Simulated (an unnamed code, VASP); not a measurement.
## One calculation of LaPd2, two programs

```
CELL_PARAMETERS angstrom
-2.00387 2.00387 4.47173
2.00387 -2.00387 4.47173
2.00387 2.00387 -4.47173
ATOMIC_POSITIONS crystal
La 0.99966 0.99630 0.98735
Pd 0.24607 0.74176 0.49733
Pd 0.75638 0.25333 0.50796
```

Change from the starting cell: atoms moved at random, drawn with an rms of 0.05 Å.

Alike in both runs: task single point; functional PBE; k mesh 9 × 9 × 9; occupations fermi-dirac, width 0.05 eV; no spin polarisation.

|  | VASP | unnamed code |
| --- | --- | --- |
| version | VASP 6.6.1 | unnamed code |
| potentials or method | VASP PAW PBE potentials, release 64 (La, Pd) | unnamed-code PAW |
| plane-wave cutoff (eV) | 520 | 420 |
| valence electrons in the cell | 31 | 47 |

```tsv
	VASP	unnamed code	unnamed code less VASP
gap on the k mesh at the Fermi level (eV)	none	none	-
pressure (GPa)	-0.4	-0.4	+0.05
largest component of the traceless stress (GPa)	0.16	0.16	-0.003
rms of the force components (eV/Å)	0.109	0.107	-0.0017
```

Atom by atom the forces differ by 0.003 eV/Å (rms over components). A gap of «none» marks a metal or a gap that the smearing closes. The two sets of potentials don't hold the same shells in valence.

The runs have no spin-orbit coupling, so splittings on La are missing.

Cost of the runs:

|  | VASP | unnamed code |
| --- | --- | --- |
| wall time | not given | 61 s |
| run on | 1 core | 2 threads |
| processor | Intel Xeon 6975P-C (Granite Rapids) | Arm Neoverse V1 |
| launch command | `mpirun -np 1 vasp_std > vasp.out` | `dft run input.yaml --threads 2 --pin off --max-ram 5120MiB --backend cpu --events-out ev --progress --plain --runs-dir out` |

Each run was timed once on a shared host, so it is rough. A time includes anything else that the run computed. The unnamed code was a development build.
